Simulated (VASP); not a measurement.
Wanted: the native input for a VASP 6.6.1 run.

```
Task                   : single point
Functional             : LDA
Potentials or basis    : VASP PAW LDA potentials, release 64 (Ni, N)
Cutoff                 : 600 eV
k mesh                 : 6 × 6 × 6
Occupations            : fermi-dirac, width 0.1 eV
Spin                   : collinear spin, ferromagnetic start
Starting moments       : [1.5, 1.5, 1.5, 1.5, 0.0] μB
Dipole correction      : no
Further INCAR settings : ALGO = Normal; EDIFF = 1e-06; NBANDS = 34
```

The structure of Ni4N lies in POSCAR:

```
Ni4N
1.0
    3.7151400000      0.0000000000      0.0000000000
    0.0000000000      3.7151400000      0.0000000000
    0.0000000000      0.0000000000      3.7151400000
Ni N
4 1
Direct
    0.0000000000      0.0000000000      0.0000000000
    0.5000000000      0.5000000000      0.0000000000
    0.0000000000      0.5000000000      0.5000000000
    0.5000000000      0.0000000000      0.5000000000
    0.5000000000      0.5000000000      0.5000000000
```

The input as run:

INCAR

```
PREC = Accurate
ENCUT = 600
EDIFF = 1E-6
ISMEAR = -1
SIGMA = 0.1
LREAL = F
LASPH = T
NELM = 200
ALGO = Normal
ISIF = 2
LWAVE = F
LCHARG = T
ISPIN = 2
MAGMOM = 1.5 1.5 1.5 1.5 0
LORBIT = 11
LMAXMIX = 4
LELF = T
LVHAR = T
NBANDS = 34
GGA_COMPAT = F
```

KPOINTS

```
Automatic mesh
0
Gamma
  6 6 6
```

Potentials or basis: VASP PAW LDA potentials, release 64 (Ni, N).

Launch:

```sh
$ cat potpaw_LDA.64/Ni/POTCAR potpaw_LDA.64/N/POTCAR > POTCAR
$ mpirun -np 1 vasp_std > vasp.out
```

It gave:

- Pressure: -13.9 GPa
- Net moment: 1.11 μB per cell
- Site moments: Ni +0.56, +0.18 (each value once); N +0.02 μB
- Valence electrons inside the program's atomic spheres: Ni 9.13, 9.48 (each value once); N 3.70

Caveat: the cell stands under tension.

It took 48 s on 1 thread of Intel(R) Xeon(R) 6975P-C (Granite Rapids), with other jobs on the host, peak memory 0.19 GiB.
